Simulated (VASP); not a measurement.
# ScB15N16 (a cell with a defect) in VASP: further runs

Runs on ScB15N16 (a cell with a defect). Level: PBE. Tasks: relaxation of the atoms.

Everything below comes from runs of VASP 6.6.1. Logs are shortened: lines on timing, memory, paths and dates and some standing lists are left out, and cuts for length are marked.

## Step 1: The cell of the first run

The cell holds a defect, 32 atoms: a = 6.277 Å, b = 6.277 Å, c = 6.277 Å, α = 109.47°, β = 109.47°, γ = 109.47°.

## Step 2: Relaxation of the atoms, PBE, collinear spin

The input, INCAR:

```
PREC = Accurate ; ENCUT = 520
EDIFF = 1E-7 ; ISMEAR = 0
SIGMA = 0.01 ; LREAL = Auto
LASPH = T ; NELM = 200
ALGO = Normal ; ISIF = 2
LWAVE = F ; LCHARG = F
ISPIN = 2 ; MAGMOM = 0.01 0 0.01 0.01 0 0.01 0 0 0 0 0.01 0.01 0 0 0 0.36 0 0 0 0 0 -0.01 0 0 0.01 -0.01 0 0 0 0 0.01 0
LORBIT = 11 ; NUPDOWN = 1.0
LMAXMIX = 4 ; GGA = PE
IBRION = 2 ; NSW = 100
EDIFFG = -0.03 ; NELECT = 137.0
GGA_COMPAT = F ; NELMIN = 4
```

The input, KPOINTS:

```
Automatic mesh
0
Gamma
  1 1 1
  0.25 0.25 0.25
```

The input, POSCAR:

```
ScB15N16
1.0
   -3.6241103800      3.6241103800     -3.6241103800
    3.6241103800      3.6241103800      3.6241103800
    3.6241103800     -3.6241103800     -3.6241103800
B Sc N
15 1 16
Direct
    0.0000000000      0.0000000000      0.0000000000
    0.0000000000      0.2500000000      0.7500000000
    0.0000000000      0.5000000000      0.5000000000
    0.0000000000      0.7500000000      0.2500000000
    0.2500000000      0.0000000000      0.7500000000
    0.2500000000      0.5000000000      0.2500000000
    0.2500000000      0.7500000000      0.0000000000
    0.5000000000      0.0000000000      0.5000000000
    0.5000000000      0.2500000000      0.2500000000
    0.5000000000      0.5000000000      0.0000000000
    0.5000000000      0.7500000000      0.7500000000
    0.7500000000      0.0000000000      0.2500000000
    0.7500000000      0.2500000000      0.0000000000
    0.7500000000      0.5000000000      0.7500000000
    0.7500000000      0.7500000000      0.5000000000
    0.2500000000      0.2500000000      0.5000000000
    0.0000000000      0.0000000000      0.2500000000
    0.0000000000      0.2500000000      0.0000000000
    0.0000000000      0.5000000000      0.7500000000
    0.0000000000      0.7500000000      0.5000000000
    0.2500000000      0.0000000000      0.0000000000
    0.2500000000      0.2500000000      0.7500000000
    0.2500000000      0.5000000000      0.5000000000
    0.2500000000      0.7500000000      0.2500000000
    0.5000000000      0.0000000000      0.7500000000
    0.5000000000      0.2500000000      0.5000000000
    0.5000000000      0.5000000000      0.2500000000
    0.5000000000      0.7500000000      0.0000000000
    0.7500000000      0.0000000000      0.5000000000
    0.7500000000      0.2500000000      0.2500000000
    0.7500000000      0.5000000000      0.0000000000
    0.7500000000      0.7500000000      0.7500000000
```

Potentials or basis: VASP PAW PBE potentials, release 64 (B, Sc_sv, N).

Run with:

```
cat potpaw_PBE.64/B/POTCAR potpaw_PBE.64/Sc_sv/POTCAR potpaw_PBE.64/N/POTCAR > POTCAR
mpirun -np 1 vasp_std > vasp.out
```

OUTCAR:

```text
PREC = Accurate
   ENCUT = 520
   EDIFF = 1E-7
   ISMEAR = 0
   LREAL = Auto
   LASPH = T
   NELM = 200
   ISIF = 2
   ISPIN = 2
   LORBIT = 11
   NUPDOWN = 1.0
   GGA = PE
   IBRION = 2
   NSW = 100
   EDIFFG = -0.03
   NELECT = 137.0
   NELMIN = 4

 ion  position               nearest neighbor table
   1  0.000  0.000  0.000-  17 1.57  18 1.57  21 1.57  32 1.57  16 2.56
   2  0.000  0.250  0.750-  18 1.57  19 1.57  22 1.57  29 1.57  16 2.56
   3  0.000  0.500  0.500-  19 1.57  20 1.57  23 1.57  30 1.57  16 2.56
   4  0.000  0.750  0.250-  17 1.57  20 1.57  24 1.57  31 1.57  16 2.56
   5  0.250  0.000  0.750-  20 1.57  21 1.57  22 1.57  25 1.57  16 2.56
   6  0.250  0.500  0.250-  18 1.57  23 1.57  24 1.57  27 1.57  16 2.56
   7  0.250  0.750  0.000-  19 1.57  21 1.57  24 1.57  28 1.57
   8  0.500  0.000  0.500-  24 1.57  25 1.57  26 1.57  29 1.57  16 2.56
   9  0.500  0.250  0.250-  21 1.57  26 1.57  27 1.57  30 1.57  16 2.56
  10  0.500  0.500  0.000-  22 1.57  27 1.57  28 1.57  31 1.57  16 2.56
  11  0.500  0.750  0.750-  23 1.57  25 1.57  28 1.57  32 1.57  16 2.56
  12  0.750  0.000  0.250-  17 1.57  28 1.57  29 1.57  30 1.57  16 2.56
  13  0.750  0.250  0.000-  18 1.57  25 1.57  30 1.57  31 1.57
  14  0.750  0.500  0.750-  19 1.57  26 1.57  31 1.57  32 1.57  16 2.56
  15  0.750  0.750  0.500-  20 1.57  27 1.57  29 1.57  32 1.57
  16  0.250  0.250  0.500-  17 1.57  22 1.57  23 1.57  26 1.57   8 2.56   9 2.56  10 2.56  11 2.56
                            14 2.56   2 2.56   3 2.56   5 2.56   6 2.56   1 2.56   4 2.56  12 2.56
  17  0.000  0.000  0.250-   1 1.57   4 1.57  12 1.57  16 1.57
  18  0.000  0.250  0.000-   1 1.57   2 1.57   6 1.57  13 1.57
  19  0.000  0.500  0.750-   2 1.57   3 1.57   7 1.57  14 1.57
  20  0.000  0.750  0.500-   3 1.57   4 1.57   5 1.57  15 1.57
  21  0.250  0.000  0.000-   1 1.57   5 1.57   7 1.57   9 1.57
  22  0.250  0.250  0.750-   2 1.57   5 1.57  10 1.57  16 1.57
[... 8 lines left out ...]
  31  0.750  0.500  0.000-   4 1.57  10 1.57  13 1.57  14 1.57
  32  0.750  0.750  0.750-   1 1.57  11 1.57  14 1.57  15 1.57

  LATTYP: Found a body centered cubic cell.
 ALAT       =     7.2482207600

  Lattice vectors:

 A1 = (  -3.6241103800,   3.6241103800,  -3.6241103800)
 A2 = (   3.6241103800,   3.6241103800,   3.6241103800)
 A3 = (   3.6241103800,  -3.6241103800,  -3.6241103800)

Analysis of symmetry for initial positions (statically):
=====================================================================
 Subroutine PRICEL returns:
 Original cell was already a primitive cell.

 Routine SETGRP: Setting up the symmetry group for a
 body centered cubic supercell.

 Subroutine GETGRP returns: Found 24 space group operations
 (whereof  2 operations were pure point group operations)
 out of a pool of 48 trial point group operations.

The static configuration has the point symmetry C_1h.
 The point group associated with its full space group is T_d .

Analysis of symmetry for dynamics (positions and initial velocities):
=====================================================================
 Subroutine PRICEL returns:
 Original cell was already a primitive cell.

 Routine SETGRP: Setting up the symmetry group for a
 body centered cubic supercell.

 Subroutine GETGRP returns: Found 24 space group operations
 (whereof  2 operations were pure point group operations)
 out of a pool of 48 trial point group operations.

The dynamic configuration has the point symmetry C_1h.
 The point group associated with its full space group is T_d .

Analysis of structural, dynamic, and magnetic symmetry:
=====================================================================
 Subroutine PRICEL returns:
 Original cell was already a primitive cell.

 Routine SETGRP: Setting up the symmetry group for a
 body centered cubic supercell.

 Subroutine GETGRP returns: Found  4 space group operations
 (whereof  1 operations were pure point group operations)
 out of a pool of 48 trial point group operations.

The overall configuration has the point symmetry C_1 .
 The point group associated with its full space group is C_2v.

 Subroutine INISYM returns: Found  4 space group operations
 (whereof  1 operations are pure point group operations),
 and found     1 'primitive' translations

----------------------------------------------------------------------------------------

[... 120 lines left out ...]
   ISTART =      0    job   : 0-new  1-cont  2-samecut
   ICHARG =      2    charge: 1-file 2-atom 10-const
   ISPIN  =      2    spin polarized calculation?
   LNONCOLLINEAR =      F non collinear calculations
   LSORBIT =      F    spin-orbit coupling
   LASPH  =      T    aspherical Exc in radial PAW
   ENCUT  =  520.0 eV  38.22 Ry    6.18 a.u.  11.67 11.67 11.67*2*pi/ulx,y,z
   NELM   =    200;   NELMIN=  4; NELMDL= -5     # of ELM steps
   EDIFF  = 0.1E-06   stopping-criterion for ELM
   LREAL  =      T    real-space projection
   EDIFFG = -.3E-01   stopping-criterion for IOM
   NSW    =    100    number of steps for IOM
   IBRION =      2    ionic relax: 0-MD 1-quasi-New 2-CG
   NFREE  =      1    steps in history (QN), initial steepest desc. (CG)
   ISIF   =      2    stress and relaxation
   ISYM   =      2    0-nonsym 1-usesym 2-fastsym
   POTIM  = 0.5000    time-step for ionic-motion
   TEBEG  =    0.0;   TEEND  =   0.0 temperature during run
   PSTRESS=    0.0 pullay stress
   NELECT =     137.0000    total number of electrons
   NUPDOWN=       1.0000    fix difference up-down
   EMIN   =  10.00;   EMAX   =-10.00  energy-range for DOS
   EFERMI =   0.00;   METHOD = LEGACY
   ISMEAR =     0;   SIGMA  =   0.01  broadening in eV -4-tet -1-fermi 0-gaus
   EFERMI_NEDOS =   21; number of points for ismear=-14 and -15
   IALGO  =     38    algorithm
   IMIX   =      4    mixing-type and parameters
     AMIX     =   0.40;   BMIX     =  1.00
     AMIX_MAG =   1.60;   BMIX_MAG =  1.00
  volume/ion in A,a.u.               =       5.95        40.15
  Fermi-wavevector in a.u.,A,eV,Ry     =   1.466989  2.772208 29.280520  2.152058
  Thomas-Fermi vector in A             =   2.582661
   LORBIT       =     11    0 simple, 1 ext, 2 COOP (PROOUT), +10 PAW based schemes
   GGA     = PE    functional components
   LHFCALC =     F    Hartree Fock is set to
   AEXX    =    0.0000 exact exchange contribution
   IVDW    =     0    specifies the selected vdW correction
   LEPSILON=     F    determine dielectric tensor
   LRPA    =     F    only Hartree local field effects (RPA)
 conjugate gradient relaxation of ions
 spin polarized calculation
 Gauss-broadening in eV      SIGMA  =   0.01
  energy-cutoff  :      520.00
  volume of cell :      190.40
 maximum number of plane-waves:      5072
 NGX is ok and might be reduce to    48
   NGX = 23   NGY = 23   NGZ = 23

--------------------------------------- Ionic step        1  -------------------------------------------

 number of electron     137.0000044 magnetization       0.9999997

 Free energy of the ion-electron system (eV)
  ---------------------------------------------------
  ext. energy  EPLUGINS =         0.00000000
  ---------------------------------------------------
  free energy    TOTEN  =      -246.41629764 eV

  energy without entropy =     -246.41493110  energy(sigma->0) =     -246.41561437

------------------------ aborting loop because EDIFF is reached ----------------------------------------

  FORCE on cell =-STRESS in cart. coord.  units (eV):
  Direction    XX          YY          ZZ          XY          YZ          ZX
  --------------------------------------------------------------------------------------
  -------------------------------------------------------------------------------------
  Total       66.9497713     66.9497713     61.1025558     -0.0000095      0.0000000      0.0000000
  in kB      563.3722347    563.3722347    514.1687977     -0.0000797      0.0000000      0.0000000
  external PRESSURE =     546.9710890 kB  Pullay stress =       0.0000000 kB
[... 179 lines left out ...]
  FREE ENERGIE OF THE ION-ELECTRON SYSTEM (eV)
  ---------------------------------------------------
  free  energy   TOTEN  =      -258.0095246316 eV

  energy  without entropy=     -258.0095246316  energy(sigma->0) =     -258.00952463

[... ionic steps 4 to 10 ...]

--------------------------------------- Ionic step       11  -------------------------------------------

 number of electron     136.9999994 magnetization       1.0000000

------------------------ aborting loop because EDIFF is reached ----------------------------------------
[... 127 lines left out ...]
--------------------------------------- Ionic step       13  -------------------------------------------

 number of electron     136.9999995 magnetization       1.0000000

 Free energy of the ion-electron system (eV)
  ---------------------------------------------------
  ext. energy  EPLUGINS =         0.00000000
  ---------------------------------------------------
  free energy    TOTEN  =      -259.13209062 eV

  energy without entropy =     -259.13209062  energy(sigma->0) =     -259.13209062

 E-fermi :   7.7630     XC(G=0): -12.9927

 val. band max:       12.9756683199   @ k =   0.2500   0.2500   0.2500
 cond. band min:      13.1283054524   @ k =   0.2500   0.2500   0.2500
 fundamental gap:      0.1526371325
 Fermi energy:        13.0631657993

 spin component 1

 k-point     1 :       0.2500    0.2500    0.2500
  band No.  band energies     occupation
      1     -37.1868      1.00000
      2     -16.6758      1.00000
      3     -16.4697      1.00000
      4     -16.4697      1.00000
      5     -11.2929      1.00000
      6     -11.2919      1.00000
[... 72 lines left out ...]
     79      15.0739      0.00000
     80      15.6305      0.00000
 Fermi energy:         7.7630344372

 spin component 2

 k-point     1 :       0.2500    0.2500    0.2500
  band No.  band energies     occupation
      1     -36.7064      1.00000
      2     -16.5403      1.00000
      3     -15.8287      1.00000
      4     -15.8287      1.00000
      5     -11.2819      1.00000
      6     -11.2613      1.00000
[... 72 lines left out ...]
     79      15.1129      0.00000
     80      15.6914      0.00000
 [bands above 80 left out]

------------------------ aborting loop because EDIFF is reached ----------------------------------------

  FORCE on cell =-STRESS in cart. coord.  units (eV):
  Direction    XX          YY          ZZ          XY          YZ          ZX
  --------------------------------------------------------------------------------------
  -------------------------------------------------------------------------------------
  Total       46.3379888     46.3379888     49.4499200      0.0000077      0.0000000      0.0000000
  in kB      389.9271912    389.9271912    416.1136233      0.0000645      0.0000000      0.0000000
  external PRESSURE =     398.6560019 kB  Pullay stress =       0.0000000 kB
[... 47 lines left out ...]
  FREE ENERGIE OF THE ION-ELECTRON SYSTEM (eV)
  ---------------------------------------------------
  free  energy   TOTEN  =      -259.1320906165 eV

  energy  without entropy=     -259.1320906165  energy(sigma->0) =     -259.13209062

 reached required accuracy - stopping structural energy minimisation

 total charge

# of ion       s       p       d       tot
------------------------------------------
    1        0.682   1.403   0.000   2.086
    2        0.680   1.401   0.000   2.081
    3        0.682   1.403   0.000   2.086
    4        0.680   1.401   0.000   2.081
    5        0.682   1.403   0.000   2.086
    6        0.682   1.403   0.000   2.086
[... 24 lines left out ...]
   31        1.216   2.772   0.000   3.987
   32        1.218   2.772   0.000   3.991
--------------------------------------------------
tot         32.169  72.477   2.109 106.755

 magnetization (x)

# of ion       s       p       d       tot
------------------------------------------
    1        0.003   0.007   0.000   0.010
    2       -0.000   0.003   0.000   0.003
    3        0.003   0.007   0.000   0.010
    4       -0.000   0.003   0.000   0.003
    5        0.003   0.007   0.000   0.010
    6        0.003   0.007   0.000   0.010
[... 24 lines left out ...]
   31       -0.000   0.000   0.000   0.000
   32        0.003  -0.000   0.000   0.002
--------------------------------------------------
tot          0.047   0.050   0.627   0.724
```

Wall time 26 min (1 thread of Intel Xeon Platinum 8259CL at 2.50GHz (Skylake/Cascade Lake), shared host); peak memory 0.43 GiB.

Results:

* Free energy: -259.1321 eV
* Largest force after relaxing: 0.009 eV/Å
* Net moment: 1.00 μB per cell
* Site moments: B +0.01, +0.00, -0.00 (each value once); Sc +0.64; N -0.01, +0.00 (each value once) μB
* Valence electrons inside the program's atomic spheres: B 2.09, 2.08, 2.19, 2.18 (each value once); Sc 10.81; N 4.12, 3.99 (each value once)

Forces on the atoms (eV/Å):
```
B    0.002  0.003  0.003
B   -0.003  0.003  0.005
B   -0.002 -0.003  0.003
B    0.003  0.003 -0.005
B   -0.003  0.002 -0.003
B   -0.003 -0.002  0.003
B    0.000  0.000  0.000
B    0.002 -0.003 -0.003
B    0.003 -0.003  0.005
B   -0.002  0.003 -0.003
B   -0.003 -0.003 -0.005
B    0.003  0.002  0.003
B    0.000  0.000  0.000
B    0.003 -0.002 -0.003
B    0.000  0.000  0.000
Sc   0.000  0.000  0.000
N    0.002  0.002  0.007
N    0.001 -0.001 -0.003
N   -0.006 -0.006  0.004
N   -0.006  0.006 -0.004
N    0.006  0.006  0.004
N   -0.002  0.002 -0.007
N   -0.002 -0.002  0.007
N    0.006 -0.006 -0.004
N    0.001  0.001  0.003
N    0.002 -0.002 -0.007
N   -0.006 -0.006  0.004
N   -0.006  0.006 -0.004
N    0.006  0.006  0.004
N   -0.001  0.001 -0.003
N   -0.001 -0.001  0.003
N    0.006 -0.006 -0.004
```

Final structure:
```
B Sc N
1.0
    -3.62411    3.62411   -3.62411
     3.62411    3.62411    3.62411
     3.62411   -3.62411   -3.62411
B Sc N
15 1 16
Cartesian
  3.5843 3.5722 -3.5927
  3.6555 -1.8434 -1.8689
  3.6640 0.0519 0.0314
  -0.0314 5.4048 -1.7552
  1.8639 -1.8519 -3.6555
  1.8639 1.8519 0.0314
  5.4362 0.0000 -1.8121
  -0.0399 0.0519 -3.6555
  -0.0314 1.8434 -1.8689
  0.0399 3.5722 -0.0314
  3.6555 1.8434 -1.7552
  1.7602 5.3963 0.0314
  -1.8121 3.6241 -1.8121
  1.7602 1.8519 -3.6555
  1.8121 3.6241 -1.8121
  1.8121 0.0000 -1.8121
  0.7071 6.1432 -0.7025
  -2.6804 4.4925 -2.7241
  4.5253 -0.8652 -0.9469
  0.9468 4.5350 -2.6772
  2.7229 4.4893 2.6772
  2.9171 -1.1050 -2.9216
  2.9171 1.1050 -0.7025
  2.7229 2.7589 0.9469
  0.9437 -0.8684 -4.5241
  0.7071 1.1050 -2.9216
  0.9468 2.7132 -0.9469
  4.5253 0.8652 -2.6772
  2.6773 4.5350 -0.9469
  -0.9437 2.7558 -2.7241
  2.6804 0.8684 -4.5241
  2.6773 2.7132 -2.6772
```

Caveat: the k points lie up to 1.23 Å⁻¹ apart; the cell carries a net charge on a neutralising background, which shifts energy and pressure; the cell is charged against a uniform background, so pressure and absolute levels hang on convention; the total moment is fixed, so each spin has its own Fermi level.

(Part 1 of 2 ends here.)
